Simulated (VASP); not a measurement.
# YSi2 (P6/mmm) in VASP: a series of runs

The runs below take YSi2 through single point, with PBEsol.

Everything below comes from runs of VASP 6.6.1. Logs are shortened: lines on timing, memory, paths and dates and some standing lists are left out, and cuts for length are marked.

## (1) The cell of the first run

The structure is hexagonal, space group P6/mmm (No. 191). Conventional cell: a = 4.305 Å, b = 4.305 Å, c = 3.893 Å, α = 90.00°, β = 90.00°, γ = 120.00°. Y (site symmetry 6/mmm) has 12 Si at 3.16 Å and 8 Y at 3.89 to 4.30 Å within 4.4 Å. Within 3.3 Å of Si (site symmetry -6m2) lie 3 Si at 2.49 Å and 6 Y at 3.16 Å.

## (2) Single point, PBEsol (20.82 Å³/atom)

INCAR

```
ALGO = Normal
EDIFF = 1E-6
ENCUT = 520
GGA = PS
ISIF = 2
ISMEAR = 1
LASPH = T
LCHARG = F
LREAL = F
LWAVE = F
NBANDS = 16
NELM = 100
PREC = Accurate
SIGMA = 0.35
```

KPOINTS

```
k-points
0
Gamma
  12 12 12
```

POSCAR

```
YSi2
1.0
    4.3045172857      0.0000000000      0.0000000000
   -2.1522586428      3.7278213204      0.0000000000
    0.0000000000      0.0000000000      3.8930054332
Y Si
1 2
Direct
    0.0000000000      0.0000000000      0.0000000000
    0.3333333333      0.6666666667      0.5000000000
    0.6666666667      0.3333333333      0.5000000000
```

Potentials or basis: VASP PAW PBE potentials, release 64 (Y_sv, Si).

Launch:

```bash
> cat potpaw_PBE.64/Y_sv/POTCAR potpaw_PBE.64/Si/POTCAR > POTCAR
> mpirun -np 1 vasp_std > vasp.out
```

OUTCAR:

```text
EDIFF = 1E-6
   ENCUT = 520
   GGA = PS
   ISIF = 2
   ISMEAR = 1
   LASPH = T
   LREAL = F
   NELM = 100
   PREC = Accurate

 ion  position               nearest neighbor table
   1  0.000  0.000  0.000-   2 3.16   3 3.16   2 3.16   3 3.16   2 3.16   2 3.16   3 3.16   3 3.16
                             3 3.16   3 3.16   2 3.16   2 3.16
   2  0.333  0.667  0.500-   3 2.49   3 2.49   3 2.49   1 3.16   1 3.16   1 3.16   1 3.16   1 3.16
                             1 3.16
   3  0.667  0.333  0.500-   2 2.49   2 2.49   2 2.49   1 3.16   1 3.16   1 3.16   1 3.16   1 3.16
                             1 3.16

  LATTYP: Found a hexagonal cell.
 ALAT       =     4.3045172857
 C/A-ratio  =     0.9044000000

  Lattice vectors:

 A1 = (   4.3045172857,   0.0000000000,   0.0000000000)
 A2 = (  -2.1522586428,   3.7278213204,   0.0000000000)
 A3 = (   0.0000000000,   0.0000000000,   3.8930054332)

Analysis of symmetry for initial positions (statically):
=====================================================================
 Subroutine PRICEL returns:
 Original cell was already a primitive cell.

 Routine SETGRP: Setting up the symmetry group for a
 hexagonal supercell.

 Subroutine GETGRP returns: Found 24 space group operations
 (whereof 24 operations were pure point group operations)
 out of a pool of 24 trial point group operations.

The static configuration has the point symmetry D_6h.

Analysis of symmetry for dynamics (positions and initial velocities):
=====================================================================
 Subroutine PRICEL returns:
 Original cell was already a primitive cell.

 Routine SETGRP: Setting up the symmetry group for a
 hexagonal supercell.

 Subroutine GETGRP returns: Found 24 space group operations
 (whereof 24 operations were pure point group operations)
 out of a pool of 24 trial point group operations.

The dynamic configuration has the point symmetry D_6h.

 Subroutine INISYM returns: Found 24 space group operations
 (whereof 24 operations are pure point group operations),
 and found     1 'primitive' translations

----------------------------------------------------------------------------------------

                                     Primitive cell

  volume of cell :      62.4690

  direct lattice vectors                    reciprocal lattice vectors
     4.304517286  0.000000000  0.000000000     0.232314086  0.134126600  0.000000000
    -2.152258643  3.727821320  0.000000000     0.000000000  0.268253200  0.000000000
     0.000000000  0.000000000  3.893005433     0.000000000  0.000000000  0.256870949

  length of vectors
     4.304517286  4.304517286  3.893005433     0.268253200  0.268253200  0.256870949

  position of ions in fractional coordinates (direct lattice)
     0.000000000  0.000000000  0.000000000
     0.333333333  0.666666667  0.500000000
     0.666666667  0.333333333  0.500000000

  ion indices of the primitive-cell ions
   primitive index   ion index
                 1           1
                 2           2
                 3           3

----------------------------------------------------------------------------------------

 KPOINTS: k-points

Automatic generation of k-mesh.
 Grid dimensions read from file:
 generate k-points for:   12   12   12

 Generating k-lattice:

  Cartesian coordinates                     Fractional coordinates (reciprocal lattice)
     0.019359507  0.011177217  0.000000000     0.083333333 -0.000000000  0.000000000
     0.000000000  0.022354433  0.000000000     0.000000000  0.083333333  0.000000000
     0.000000000  0.000000000  0.021405912     0.000000000  0.000000000  0.083333333

  Length of vectors
     0.022354433  0.022354433  0.021405912

  Shift w.r.t. Gamma in fractional coordinates (k-lattice)
     0.000000000  0.000000000  0.000000000

 Subroutine IBZKPT returns following result:
 ===========================================

 Found    133 irreducible k-points:

 Following reciprocal coordinates:
            Coordinates               Weight
  0.000000  0.000000  0.000000      1.000000
  0.083333 -0.000000  0.000000      6.000000
  0.166667 -0.000000  0.000000      6.000000
  0.250000 -0.000000  0.000000      6.000000
  0.333333 -0.000000  0.000000      6.000000
  0.416667  0.000000  0.000000      6.000000
[... 16 lines left out ...]
  0.250000 -0.000000  0.083333     12.000000
  0.333333 -0.000000  0.083333     12.000000
 [... further k-points ...]
   k-points           NKPTS =    133   k-points in BZ     NKDIM =    133   number of bands    NBANDS=     16
   number of dos      NEDOS =    301   number of ions     NIONS =      3
   total plane-waves  NPLWV =  30720
   dimension x,y,z NGX =    32 NGY =   32 NGZ =   30
   dimension x,y,z NGXF=    64 NGYF=   64 NGZF=   60
   ions per type =               1   2
   NGX,Y,Z   is equivalent  to a cutoff of  12.36, 12.36, 12.81 a.u.
   NGXF,Y,Z  is equivalent  to a cutoff of  24.72, 24.72, 25.62 a.u.
 SYSTEM =  unknown system
   PREC   = accura    normal or accurate (medium, high low for compatibility)
   ISTART =      0    job   : 0-new  1-cont  2-samecut
   ICHARG =      2    charge: 1-file 2-atom 10-const
   ISPIN  =      1    spin polarized calculation?
   LNONCOLLINEAR =      F non collinear calculations
   LSORBIT =      F    spin-orbit coupling
   LASPH  =      T    aspherical Exc in radial PAW
   ENCUT  =  520.0 eV  38.22 Ry    6.18 a.u.   8.00  8.00  7.24*2*pi/ulx,y,z
   NELM   =    100;   NELMIN=  2; NELMDL= -5     # of ELM steps
   EDIFF  = 0.1E-05   stopping-criterion for ELM
   LREAL  =      F    real-space projection
   EDIFFG = 0.1E-04   stopping-criterion for IOM
   NSW    =      0    number of steps for IOM
   IBRION =     -1    ionic relax: 0-MD 1-quasi-New 2-CG
   NFREE  =      0    steps in history (QN), initial steepest desc. (CG)
   ISIF   =      2    stress and relaxation
   ISYM   =      2    0-nonsym 1-usesym 2-fastsym
   POTIM  = 0.5000    time-step for ionic-motion
   TEBEG  =    0.0;   TEEND  =   0.0 temperature during run
   PSTRESS=    0.0 pullay stress
   NELECT =      19.0000    total number of electrons
   NUPDOWN=      -1.0000    fix difference up-down
   EMIN   =  10.00;   EMAX   =-10.00  energy-range for DOS
   EFERMI =   0.00;   METHOD = LEGACY
   ISMEAR =     1;   SIGMA  =   0.35  broadening in eV -4-tet -1-fermi 0-gaus
   EFERMI_NEDOS =   21; number of points for ismear=-14 and -15
   IALGO  =     38    algorithm
   IMIX   =      4    mixing-type and parameters
     AMIX     =   0.40;   BMIX     =  1.00
     AMIX_MAG =   1.60;   BMIX_MAG =  1.00
  volume/ion in A,a.u.               =      20.82       140.52
  Fermi-wavevector in a.u.,A,eV,Ry     =   1.100959  2.080511 16.491770  1.212111
  Thomas-Fermi vector in A             =   2.237379
   LORBIT       =      0    0 simple, 1 ext, 2 COOP (PROOUT), +10 PAW based schemes
   GGA     = PS    functional components
   LHFCALC =     F    Hartree Fock is set to
   AEXX    =    0.0000 exact exchange contribution
   IVDW    =     0    specifies the selected vdW correction
   LEPSILON=     F    determine dielectric tensor
   LRPA    =     F    only Hartree local field effects (RPA)
 non-spin polarized calculation
 Methfessel and Paxton  Order N= 1 SIGMA  =   0.35
  energy-cutoff  :      520.00
  volume of cell :       62.47
 maximum number of plane-waves:      1704
   NGX = 17   NGY = 17   NGZ = 15

 number of electron      18.9999998 magnetization

 Free energy of the ion-electron system (eV)
  ---------------------------------------------------
  ext. energy  EPLUGINS =         0.00000000
  ---------------------------------------------------
  free energy    TOTEN  =       -19.92988527 eV

  energy without entropy =      -19.92513416  energy(sigma->0) =      -19.92830157

 E-fermi :   6.1374     XC(G=0): -10.3178

 val. band max:        6.1354209252   @ k =   0.3333   0.2500   0.0000
 cond. band min:       6.1441918453   @ k =   0.2500   0.2500   0.0833
 fundamental gap:      0.0087709201
 Fermi energy:         6.1373975150

 k-point     1 :       0.0000    0.0000    0.0000
  band No.  band energies     occupation
      1     -36.6367      2.00000
      2     -16.6468      2.00000
      3     -16.6468      2.00000
      4     -16.5825      2.00000
      5      -5.1821      2.00000
      6       2.8790      2.00000
[... 8 lines left out ...]
     15       9.7944     -0.00000
     16      10.0003     -0.00000

 k-point     2 :       0.0833   -0.0000    0.0000
  band No.  band energies     occupation
      1     -36.6364      2.00000
      2     -16.6534      2.00000
      3     -16.6483      2.00000
      4     -16.5817      2.00000
      5      -5.1055      2.00000
      6       2.1509      2.00000
[... 8 lines left out ...]
     15       9.8852     -0.00000
     16      10.1359     -0.00000

 k-point     3 :       0.1667   -0.0000    0.0000
  band No.  band energies     occupation
      1     -36.6356      2.00000
      2     -16.6715      2.00000
      3     -16.6523      2.00000
      4     -16.5794      2.00000
      5      -4.8790      2.00000
      6       1.1144      2.00000
[... 8 lines left out ...]
     15       9.7526     -0.00000
     16      10.4918     -0.00000

 k-point     4 :       0.2500   -0.0000    0.0000
  band No.  band energies     occupation
      1     -36.6345      2.00000
      2     -16.6959      2.00000
      3     -16.6578      2.00000
      4     -16.5763      2.00000
      5      -4.5133      2.00000
      6       0.1132      2.00000
[... 8 lines left out ...]
     15       9.5727     -0.00000
     16      10.7045     -0.00000
[... 324 lines left out ...]
 k-point    22 :       0.1667   -0.0000    0.0833
  band No.  band energies     occupation
      1     -36.6350      2.00000
      2     -16.6700      2.00000
      3     -16.6510      2.00000
      4     -16.5913      2.00000
      5      -4.8277      2.00000
      6       1.1533      2.00000
[... 8 lines left out ...]
     15       9.5126     -0.00000
     16      10.2508     -0.00000

 k-point    23 :       0.2500   -0.0000    0.0833
  band No.  band energies     occupation
      1     -36.6340      2.00000
      2     -16.6942      2.00000
      3     -16.6565      2.00000
      4     -16.5879      2.00000
      5      -4.4688      2.00000
      6       0.1476      2.00000
[... 8 lines left out ...]
     15       9.8372     -0.00000
     16      10.5391     -0.00000

 k-point    24 :       0.3333   -0.0000    0.0833
  band No.  band energies     occupation
      1     -36.6329      2.00000
      2     -16.7181      2.00000
      3     -16.6619      2.00000
      4     -16.5845      2.00000
      5      -3.9926      2.00000
      6      -0.7845      2.00000
[... 8 lines left out ...]
     15      10.0466     -0.00000
     16      10.7419     -0.00000

 [... further k-points ...]
[... 5 lines left out ...]
  --------------------------------------------------------------------------------------
  -------------------------------------------------------------------------------------
  Total       -4.0284264     -4.0284264     -1.7622405     -0.0000000      0.0000000     -0.0000000
  in kB     -103.3193011   -103.3193011    -45.1971659     -0.0000000      0.0000000     -0.0000000
  external PRESSURE =     -83.9452560 kB  Pullay stress =       0.0000000 kB

 VOLUME and BASIS-vectors are now :
 -----------------------------------------------------------------------------
  energy-cutoff  :      520.00
  volume of cell :       62.47
      direct lattice vectors                 reciprocal lattice vectors
     4.304517286  0.000000000  0.000000000     0.232314086  0.134126600  0.000000000
    -2.152258643  3.727821320  0.000000000     0.000000000  0.268253200  0.000000000
     0.000000000  0.000000000  3.893005433     0.000000000  0.000000000  0.256870949

 POSITION                                       TOTAL-FORCE (eV/Angst)
 -----------------------------------------------------------------------------------
      0.00000      0.00000      0.00000         0.000000     -0.000000      0.000000
     -0.00000      2.48521      1.94650        -0.000000      0.000000      0.000000
      2.15226      1.24261      1.94650        -0.000000      0.000000      0.000000
 -----------------------------------------------------------------------------------
    total drift:                                0.000000     -0.000000      0.000000

  FREE ENERGIE OF THE ION-ELECTRON SYSTEM (eV)
  ---------------------------------------------------
  free  energy   TOTEN  =       -19.9298852689 eV

  energy  without entropy=      -19.9251341599  energy(sigma->0) =      -19.92830157
```

Run time: 68 s. Hardware: 1 thread of AMD EPYC 9R45 (Zen 5), shared host; peak memory 0.26 GiB.

Results:

```yaml
Free_energy: -19.9299 eV
Pressure: -8.4 GPa
Band_gap_on_the_k_mesh: zero (an odd number of electrons rules out a gap without spin polarisation)
```

Stress tensor (GPa, compression positive):
```
-10.33   0.00   0.00
  0.00 -10.33   0.00
  0.00   0.00  -4.52
```

Caveat: the stress differs along the axes, from -10 to -5 GPa; so wide a smearing shifts energies and pressures; the PAW data sets were made with another functional, which shifts forces and pressure a little.

## (3) Single point, PBEsol (20.82 Å³/atom)

INCAR

```
PREC     = Accurate       # precision mode
ENCUT    = 520            # plane-wave cutoff, eV
EDIFF    = 1E-7           # SCF threshold, eV
ISMEAR   = 1              # smearing method
SIGMA    = 0.35           # smearing width, eV
LREAL    = False          # projectors in reciprocal space
LASPH    = True           # aspherical terms in the spheres
NELM     = 60             # most SCF steps
ALGO     = Normal         # electronic algorithm
ISIF     = 2              # what is computed and relaxed
LWAVE    = False          # write WAVECAR
LCHARG   = True           # write CHGCAR
GGA      = PS             # functional
LELF     = True           # ELF
LVHAR    = True         
NBANDS   = 16             # bands
```

KPOINTS

```
Automatic mesh
0
Gamma
  12 12 12
```

POSCAR

```
YSi2
1.0
    4.3918728332      0.0000000000      0.0000000000
   -2.1959364166      3.8034734438      0.0000000000
    0.0000000000      0.0000000000      3.7396797175
Y Si
1 2
Direct
    0.0000000000      0.0000000000      0.0000000000
    0.3333333333      0.6666666667      0.5000000000
    0.6666666667      0.3333333333      0.5000000000
```

Potentials or basis: VASP PAW PBE potentials, release 64 (Y_sv, Si).

Launch:

```bash
> cat potpaw_PBE.64/Y_sv/POTCAR potpaw_PBE.64/Si/POTCAR > POTCAR
> mpirun -np 1 vasp_std > vasp.out
```

Run time: 1.7 min. Hardware: 1 thread of AMD EPYC 9R45 (Zen 5), shared host; peak memory 0.26 GiB.

It converged, with:

| Item | Value |
| --- | --- |
| Free energy | -19.8025 eV |
| Pressure | -8.6 GPa |
| Band gap on the k mesh | zero (an odd number of electrons rules out a gap without spin polarisation) |

Stress tensor (GPa, compression positive):
```
-12.10   0.00   0.00
  0.00 -12.10   0.00
  0.00   0.00  -1.61
```

Levels at points of the mesh, in eV from the Fermi level:
```
           k point  band 7  band 8  band 9  band 10  band 11  band 12
(0.00, 0.00, 0.00)   -3.32   -2.55   -0.76    -0.68     0.88     0.88
(0.50, 0.00, 0.00)   -3.54   -2.61   -0.97     1.96     2.03     2.17
(0.00, 0.00, 0.50)   -2.09   -2.09   -1.32    -1.24    -1.24     0.62
(0.50, 0.00, 0.50)   -3.98   -3.07   -3.04    -0.31     2.89     3.05
```

Caveat: the stress differs along the axes, from -12 to -2 GPa; so wide a smearing shifts energies and pressures; the PAW data sets were made with another functional, which shifts forces and pressure a little.

## (4) Single point, PBEsol (20.82 Å³/atom)

INCAR

```
ALGO = Normal
EDIFF = 1E-6
ENCUT = 520
GGA = PS
ISIF = 2
ISMEAR = 1
LASPH = True
LCHARG = True
LELF = True
LREAL = False
LVHAR = True
LWAVE = False
NBANDS = 16
NELM = 80
PREC = Accurate
SIGMA = 0.35
```

KPOINTS

```
k-points
0
Gamma
  12 12 12
```

POSCAR

```
YSi2
1.0
    4.0526734968      0.0000000000      0.0000000000
   -2.0263367484      3.5097182015      0.0000000000
    0.0000000000      0.0000000000      4.3918822684
Y Si
1 2
Direct
    0.0000000000      0.0000000000      0.0000000000
    0.3333333333      0.6666666667      0.5000000000
    0.6666666667      0.3333333333      0.5000000000
```

Launch:

```bash
> cat potpaw_PBE.64/Y_sv/POTCAR potpaw_PBE.64/Si/POTCAR > POTCAR
> mpirun -np 1 vasp_std > vasp.out
```

Wall time 86 s (1 thread of AMD EPYC 9R45 (Zen 5), shared host); peak memory 0.26 GiB.

Results (log left out):

| Item | Value |
| --- | --- |
| Free energy | -19.8567 eV |
| Pressure | -7.1 GPa |
| Band gap on the k mesh | zero (an odd number of electrons rules out a gap without spin polarisation) |

Stress tensor (GPa, compression positive):
```
 -3.96   0.00   0.00
  0.00  -3.96   0.00
  0.00   0.00 -13.24
```

Levels at points of the mesh, in eV from the Fermi level:
| k point | band 7 | band 8 | band 9 | band 10 | band 11 | band 12 | band 13 | band 14 |
| --- | --- | --- | --- | --- | --- | --- | --- | --- |
| (0.00, 0.00, 0.00) | -3.00 | -3.00 | -1.66 | -0.76 | 1.18 | 1.18 | 2.21 | 2.21 |
| (0.50, 0.00, 0.00) | -3.82 | -2.88 | -2.29 | 0.26 | 1.23 | 1.53 | 2.47 | 3.15 |
| (0.00, 0.00, 0.50) | -2.43 | -2.43 | -0.62 | -0.62 | -0.15 | 0.72 | 0.72 | 1.85 |
| (0.50, 0.00, 0.50) | -4.26 | -3.15 | -3.11 | -0.51 | 2.23 | 3.41 | 3.49 | 3.68 |

Caveat: the stress differs along the axes, from -13 to -4 GPa; so wide a smearing shifts energies and pressures; the PAW data sets were made with another functional, which shifts forces and pressure a little.

(Part 1 of 2 ends here.)

The gap in the log of VASP goes by the Fermi energy; the results here count the filled bands.